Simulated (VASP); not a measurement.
# Mg2TeS (R3m) in VASP: single point with PBEsol

Aim: the single point of Mg2TeS with PBEsol.

All numbers are computed with VASP 6.6.1; they aren't measurements. Logs are shortened: lines on timing, memory, paths and dates and some standing lists are left out, and cuts for length are marked.

## 1. The cell of the first run

It takes space group R3m (No. 160, trigonal). The conventional cell has a = 4.310 Å, b = 4.310 Å, c = 21.245 Å, α = 90.00°, β = 90.00°, γ = 120.00°. Mg (site symmetry 3m) has 3 S at 2.58 Å and 1 Te at 2.81 Å within 3.4 Å. Within 3.3 Å of Mg (site symmetry 3m) lie 1 S at 2.47 Å and 3 Te at 2.74 Å. Te (site symmetry 3m) has 4 Mg at 2.74 to 2.81 Å within 3.6 Å. Within 3.3 Å of S (site symmetry 3m) lie 4 Mg at 2.47 to 2.58 Å.

## 2. Single point, PBEsol

INCAR

```
SYSTEM = Mg2TeS
  PREC = Accurate
  ENCUT = 600
  EDIFF = 1E-6
  ISMEAR = 0
  SIGMA = 0.1
  LREAL = .FALSE.
  LASPH = .TRUE.
  NELM = 120
  ALGO = Normal
  ISIF = 2
  LWAVE = .FALSE.
  LCHARG = .FALSE.
  GGA = PS
  NBANDS = 16
  GGA_COMPAT = .FALSE.
```

KPOINTS

```
regular mesh
0
G
  6 6 6
  0 0 0
```

POSCAR

```
Mg2TeS
1.0
    2.1547700298      1.2440570568      7.0815099340
   -2.1547700298      1.2440570568      7.0815099340
    0.0000000000     -2.4881141135      7.0815099340
Mg Te S
2 1 1
Direct
    0.9907243300      0.9907243300      0.9907243300
    0.5100550000      0.5100550000      0.5100550000
    0.1230970000      0.1230970000      0.1230970000
    0.6261210000      0.6261210000      0.6261210000
```

Potentials or basis: VASP PAW PBE potentials, release 64 (Mg, Te, S).

The run is started by

```console
$ cat potpaw_PBE.64/Mg/POTCAR potpaw_PBE.64/Te/POTCAR potpaw_PBE.64/S/POTCAR > POTCAR
$ mpirun -np 1 vasp_std > vasp.out
```

OUTCAR:

```text
SYSTEM = Mg2TeS
   PREC = Accurate
   ENCUT = 600
   EDIFF = 1E-6
   ISMEAR = 0
   LREAL = .FALSE.
   LASPH = .TRUE.
   NELM = 120
   ISIF = 2
   GGA = PS

 ion  position               nearest neighbor table
   1  0.991  0.991  0.991-   4 2.58   4 2.58   4 2.58   3 2.81
   2  0.510  0.510  0.510-   4 2.47   3 2.74   3 2.74   3 2.74
   3  0.123  0.123  0.123-   2 2.74   2 2.74   2 2.74   1 2.81
   4  0.626  0.626  0.626-   2 2.47   1 2.58   1 2.58   1 2.58

  LATTYP: Found a trigonal (rhomboedric) cell.
 ALAT       =     7.5058973339
 COS(alpha) =     0.8351736624

  Lattice vectors:

 A1 = (   2.1547700298,   1.2440570568,   7.0815099340)
 A2 = (  -2.1547700298,   1.2440570568,   7.0815099340)
 A3 = (   0.0000000000,  -2.4881141135,   7.0815099340)

Analysis of symmetry for initial positions (statically):
=====================================================================
 Subroutine PRICEL returns:
 Original cell was already a primitive cell.

 Routine SETGRP: Setting up the symmetry group for a
 trigonal (rhombohedral) supercell.

 Subroutine GETGRP returns: Found  6 space group operations
 (whereof  6 operations were pure point group operations)
 out of a pool of 12 trial point group operations.

The static configuration has the point symmetry C_3v.

Analysis of symmetry for dynamics (positions and initial velocities):
=====================================================================
 Subroutine PRICEL returns:
 Original cell was already a primitive cell.

 Routine SETGRP: Setting up the symmetry group for a
 trigonal (rhombohedral) supercell.

 Subroutine GETGRP returns: Found  6 space group operations
 (whereof  6 operations were pure point group operations)
 out of a pool of 12 trial point group operations.

The dynamic configuration has the point symmetry C_3v.

 Subroutine INISYM returns: Found  6 space group operations
 (whereof  6 operations are pure point group operations),
 and found     1 'primitive' translations

----------------------------------------------------------------------------------------

                                     Primitive cell

  volume of cell :     113.8986

  direct lattice vectors                    reciprocal lattice vectors
     2.154770030  1.244057057  7.081509934     0.232043324  0.133970276  0.047070941
    -2.154770030  1.244057057  7.081509934    -0.232043324  0.133970276  0.047070941
     0.000000000 -2.488114114  7.081509934     0.000000000 -0.267940551  0.047070941

  length of vectors
     7.505897334  7.505897334  7.505897334     0.272043769  0.272043769  0.272043769

  position of ions in fractional coordinates (direct lattice)
     0.990724330  0.990724330  0.990724330
     0.510055000  0.510055000  0.510055000
     0.123097000  0.123097000  0.123097000
     0.626121000  0.626121000  0.626121000

  ion indices of the primitive-cell ions
   primitive index   ion index
                 1           1
                 2           2
                 3           3
                 4           4

----------------------------------------------------------------------------------------

 KPOINTS: regular mesh

Automatic generation of k-mesh.
 Grid dimensions read from file:
 generate k-points for:    6    6    6

 Generating k-lattice:

  Cartesian coordinates                     Fractional coordinates (reciprocal lattice)
     0.038673887  0.022328379  0.007845157     0.166666667 -0.000000000  0.000000000
    -0.038673887  0.022328379  0.007845157    -0.000000000  0.166666667  0.000000000
     0.000000000 -0.044656759  0.007845157     0.000000000  0.000000000  0.166666667

  Length of vectors
     0.045340628  0.045340628  0.045340628

  Shift w.r.t. Gamma in fractional coordinates (k-lattice)
     0.000000000  0.000000000  0.000000000

 Subroutine IBZKPT returns following result:
 ===========================================

 Found     32 irreducible k-points:

 Following reciprocal coordinates:
            Coordinates               Weight
  0.000000  0.000000  0.000000      1.000000
  0.166667  0.000000  0.000000      6.000000
  0.333333  0.000000  0.000000      6.000000
  0.500000  0.000000  0.000000      3.000000
  0.166667  0.166667  0.000000      6.000000
  0.333333  0.166667  0.000000     12.000000
[... 16 lines left out ...]
  0.500000  0.500000  0.166667      6.000000
 -0.333333  0.500000  0.166667     12.000000
 [... further k-points ...]
   k-points           NKPTS =     32   k-points in BZ     NKDIM =     32   number of bands    NBANDS=     16
   number of dos      NEDOS =    301   number of ions     NIONS =      4
   total plane-waves  NPLWV = 216000
   dimension x,y,z NGX =    60 NGY =   60 NGZ =   60
   dimension x,y,z NGXF=   120 NGYF=  120 NGZF=  120
   ions per type =               2   1   1
   NGX,Y,Z   is equivalent  to a cutoff of  13.29, 13.29, 13.29 a.u.
   NGXF,Y,Z  is equivalent  to a cutoff of  26.58, 26.58, 26.58 a.u.
 SYSTEM =  Mg2TeS
   PREC   = accura    normal or accurate (medium, high low for compatibility)
   ISTART =      0    job   : 0-new  1-cont  2-samecut
   ICHARG =      2    charge: 1-file 2-atom 10-const
   ISPIN  =      1    spin polarized calculation?
   LNONCOLLINEAR =      F non collinear calculations
   LSORBIT =      F    spin-orbit coupling
   LASPH  =      T    aspherical Exc in radial PAW
   ENCUT  =  600.0 eV  44.10 Ry    6.64 a.u.  14.99 14.99 14.99*2*pi/ulx,y,z
   NELM   =    120;   NELMIN=  2; NELMDL= -5     # of ELM steps
   EDIFF  = 0.1E-05   stopping-criterion for ELM
   LREAL  =      F    real-space projection
   EDIFFG = 0.1E-04   stopping-criterion for IOM
   NSW    =      0    number of steps for IOM
   IBRION =     -1    ionic relax: 0-MD 1-quasi-New 2-CG
   NFREE  =      0    steps in history (QN), initial steepest desc. (CG)
   ISIF   =      2    stress and relaxation
   ISYM   =      2    0-nonsym 1-usesym 2-fastsym
   POTIM  = 0.5000    time-step for ionic-motion
   TEBEG  =    0.0;   TEEND  =   0.0 temperature during run
   PSTRESS=    0.0 pullay stress
   NELECT =      16.0000    total number of electrons
   NUPDOWN=      -1.0000    fix difference up-down
   EMIN   =  10.00;   EMAX   =-10.00  energy-range for DOS
   EFERMI =   0.00;   METHOD = LEGACY
   ISMEAR =     0;   SIGMA  =   0.10  broadening in eV -4-tet -1-fermi 0-gaus
   EFERMI_NEDOS =   21; number of points for ismear=-14 and -15
   IALGO  =     38    algorithm
   IMIX   =      4    mixing-type and parameters
     AMIX     =   0.40;   BMIX     =  1.00
     AMIX_MAG =   1.60;   BMIX_MAG =  1.00
  volume/ion in A,a.u.               =      28.47       192.16
  Fermi-wavevector in a.u.,A,eV,Ry     =   0.851024  1.608203  9.853919  0.724243
  Thomas-Fermi vector in A             =   1.967093
   LORBIT       =      0    0 simple, 1 ext, 2 COOP (PROOUT), +10 PAW based schemes
   GGA     = PS    functional components
   LHFCALC =     F    Hartree Fock is set to
   AEXX    =    0.0000 exact exchange contribution
   IVDW    =     0    specifies the selected vdW correction
   LEPSILON=     F    determine dielectric tensor
   LRPA    =     F    only Hartree local field effects (RPA)
 non-spin polarized calculation
 Gauss-broadening in eV      SIGMA  =   0.10
  energy-cutoff  :      600.00
  volume of cell :      113.90
 maximum number of plane-waves:      3832
   NGX = 29   NGY = 29   NGZ = 29

 number of electron      16.0000000 magnetization

 Free energy of the ion-electron system (eV)
  ---------------------------------------------------
  ext. energy  EPLUGINS =         0.00000000
  ---------------------------------------------------
  free energy    TOTEN  =       -15.54601259 eV

  energy without entropy =      -15.54601259  energy(sigma->0) =      -15.54601259

 E-fermi :   2.6420     XC(G=0):  -8.2152

 val. band max:        2.2052794903   @ k =   0.0000   0.0000   0.0000
 cond. band min:       3.5707923097   @ k =   0.0000   0.0000   0.0000
 fundamental gap:      1.3655128195
 Fermi energy:         2.6420082521

 k-point     1 :       0.0000    0.0000    0.0000
  band No.  band energies     occupation
      1      -9.9391      2.00000
      2      -8.0940      2.00000
      3      -1.8257      2.00000
      4       0.3325      2.00000
      5       0.3325      2.00000
      6       1.2816      2.00000
[... 8 lines left out ...]
     15       7.9620      0.00000
     16       9.0774      0.00000

 k-point     2 :       0.1667    0.0000    0.0000
  band No.  band energies     occupation
      1      -9.8632      2.00000
      2      -7.9771      2.00000
      3      -1.6215      2.00000
      4      -0.3119      2.00000
      5       0.2207      2.00000
      6       1.0347      2.00000
[... 8 lines left out ...]
     15       8.5371      0.00000
     16       9.3391      0.00000

 k-point     3 :       0.3333    0.0000    0.0000
  band No.  band energies     occupation
      1      -9.7027      2.00000
      2      -7.7137      2.00000
      3      -1.3273      2.00000
      4      -0.9925      2.00000
      5      -0.3517      2.00000
      6       0.0188      2.00000
[... 8 lines left out ...]
     15       9.2905      0.00000
     16       9.5869      0.00000

 k-point     4 :       0.5000    0.0000    0.0000
  band No.  band energies     occupation
      1      -9.6176      2.00000
      2      -7.5628      2.00000
      3      -1.6282      2.00000
      4      -1.1058      2.00000
      5      -0.3617      2.00000
      6      -0.0732      2.00000
[... 8 lines left out ...]
     15       9.1547      0.00000
     16       9.4544      0.00000
[... 324 lines left out ...]
 k-point    22 :      -0.1667    0.3333    0.1667
  band No.  band energies     occupation
      1      -9.6210      2.00000
      2      -7.5546      2.00000
      3      -1.5701      2.00000
      4      -1.1507      2.00000
      5      -0.4692      2.00000
      6      -0.1558      2.00000
[... 8 lines left out ...]
     15       9.3597      0.00000
     16       9.9763      0.00000

 k-point    23 :       0.5000    0.5000    0.1667
  band No.  band energies     occupation
      1      -9.6959      2.00000
      2      -7.7268      2.00000
      3      -1.5532      2.00000
      4      -1.1280      2.00000
      5      -0.0219      2.00000
      6       0.2799      2.00000
[... 8 lines left out ...]
     15      10.2174      0.00000
     16      10.4150      0.00000

 k-point    24 :      -0.3333    0.5000    0.1667
  band No.  band energies     occupation
      1      -9.6179      2.00000
      2      -7.5598      2.00000
      3      -1.7051      2.00000
      4      -1.2488      2.00000
      5      -0.4294      2.00000
      6       0.2740      2.00000
[... 8 lines left out ...]
     15       9.8008      0.00000
     16      10.4821      0.00000

 [... further k-points ...]

------------------------ aborting loop because EDIFF is reached ----------------------------------------

  FORCE on cell =-STRESS in cart. coord.  units (eV):
  Direction    XX          YY          ZZ          XY          YZ          ZX
  --------------------------------------------------------------------------------------
  -------------------------------------------------------------------------------------
  Total       -0.9636532     -0.9636532     -0.9285128      0.0000000     -0.0000000      0.0000000
  in kB      -13.5554205    -13.5554205    -13.0611120      0.0000000     -0.0000000      0.0000000
  external PRESSURE =     -13.3906510 kB  Pullay stress =       0.0000000 kB

 VOLUME and BASIS-vectors are now :
 -----------------------------------------------------------------------------
  energy-cutoff  :      600.00
  volume of cell :      113.90
      direct lattice vectors                 reciprocal lattice vectors
     2.154770030  1.244057057  7.081509934     0.232043324  0.133970276  0.047070941
    -2.154770030  1.244057057  7.081509934    -0.232043324  0.133970276  0.047070941
     0.000000000 -2.488114114  7.081509934     0.000000000 -0.267940551  0.047070941

 POSITION                                       TOTAL-FORCE (eV/Angst)
 -----------------------------------------------------------------------------------
      0.00000      0.00000     21.04747         0.000000     -0.000000     -0.006832
      0.00000      0.00000     10.83588         0.000000      0.000000      0.038838
      0.00000      0.00000      2.61514         0.000000     -0.000000     -0.038187
      0.00000      0.00000     13.30165         0.000000      0.000000      0.006181
 -----------------------------------------------------------------------------------
    total drift:                               -0.000000      0.000000     -0.000061

  FREE ENERGIE OF THE ION-ELECTRON SYSTEM (eV)
  ---------------------------------------------------
  free  energy   TOTEN  =       -15.5460125934 eV

  energy  without entropy=      -15.5460125934  energy(sigma->0) =      -15.54601259
```

Run time: 3.4 min. Hardware: 1 thread of Intel Xeon 8481C, shared host; peak memory 0.51 GiB.

What came out:

- Free energy: -15.5460 eV
- Pressure: -1.3 GPa
- Largest force: 0.039 eV/Å
- Band gap on the k mesh: 1.37 eV

Forces in eV/Å, atoms in the order of the input:
```
Mg   0.000  0.000 -0.007
Mg   0.000  0.000  0.039
Te   0.000  0.000 -0.038
S    0.000  0.000  0.006
```

Levels at points of the mesh, in eV from the valence-band top:
```
           k point  band 5  band 6  band 7  band 8  band 9  band 10  band 11  band 12
(0.00, 0.00, 0.00)   -1.87   -0.92    0.00    0.00    1.37     3.62     5.52     5.52
(0.50, 0.00, 0.00)   -2.57   -2.28   -1.92   -0.84    3.12     3.69     4.57     5.42
(0.50, 0.50, 0.00)   -2.33   -2.04   -1.12   -0.71    2.21     3.07     3.58     5.56
(0.50, 0.50, 0.50)   -1.86   -1.86   -0.04   -0.04    2.59     3.85     4.90     5.83
```

Caveat: the PAW data sets were made with another functional, which shifts forces and pressure a little; spin-orbit coupling is left out, which moves the levels of the heavy elements. A k mesh can miss the band edges.
